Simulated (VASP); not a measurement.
A slab model of the (0 1 0) face of TiSi2. The cell holds 14 atoms: 10 Si and 4 Ti. Cell: a = 3.530 Å, b = 3.565 Å, c = 28.527 Å, α = 90.0°, β = 90.0°, γ = 90.0°. It derives from TiSi2. the (0 1 0) slab of TiSi2, cut from the database cell; then relaxed. Vacuum lies along c. The calculation used PBE; plane waves and PAW (Si, Ti) (and 1 further level or step) in VASP 6.6.1, with PAW datasets (Si, Ti), PAW release PBE 64, 6×6×1 k-mesh, ENCUT 300 eV, ISMEAR 0, SIGMA 0.1 eV in one of its runs. The work function of the clean slab is 5.12 eV and the polarisability per area of the slab or monolayer is 1.33 Å. The work function is 5.12 eV at both faces. The slab's composition differs from the bulk's (TiSi2). Values taken over the cell's volume include its vacuum. The cell in the plane was kept as given and was not relaxed here.

Wall times in the study that this comes from, which may hold more runs than are used here (VASP, PBE, Ti2Si5, 14 atoms, k-mesh 6×6×1, cutoff 300 eV), all on 4 MPI ranks of Intel Xeon 6975P-C (Granite Rapids), shared host:

| run | runs | wall time |
| --- | --- | --- |
| relaxation of atoms | 1 | 71 s |
| SCF and DOS | 1 | 22 s |
| SCF | 3 | 23 to 26 s each |

[Hosts, paths, dates, database ids (printed as entryN), source tags and the programs' standing remarks are cut or masked in the printed files.]

[Runs that stopped without an error message from VASP are left out.]

[In band tables of VASP the shares of atoms and orbitals are scaled to a sum of 1 inside the atoms' spheres.]
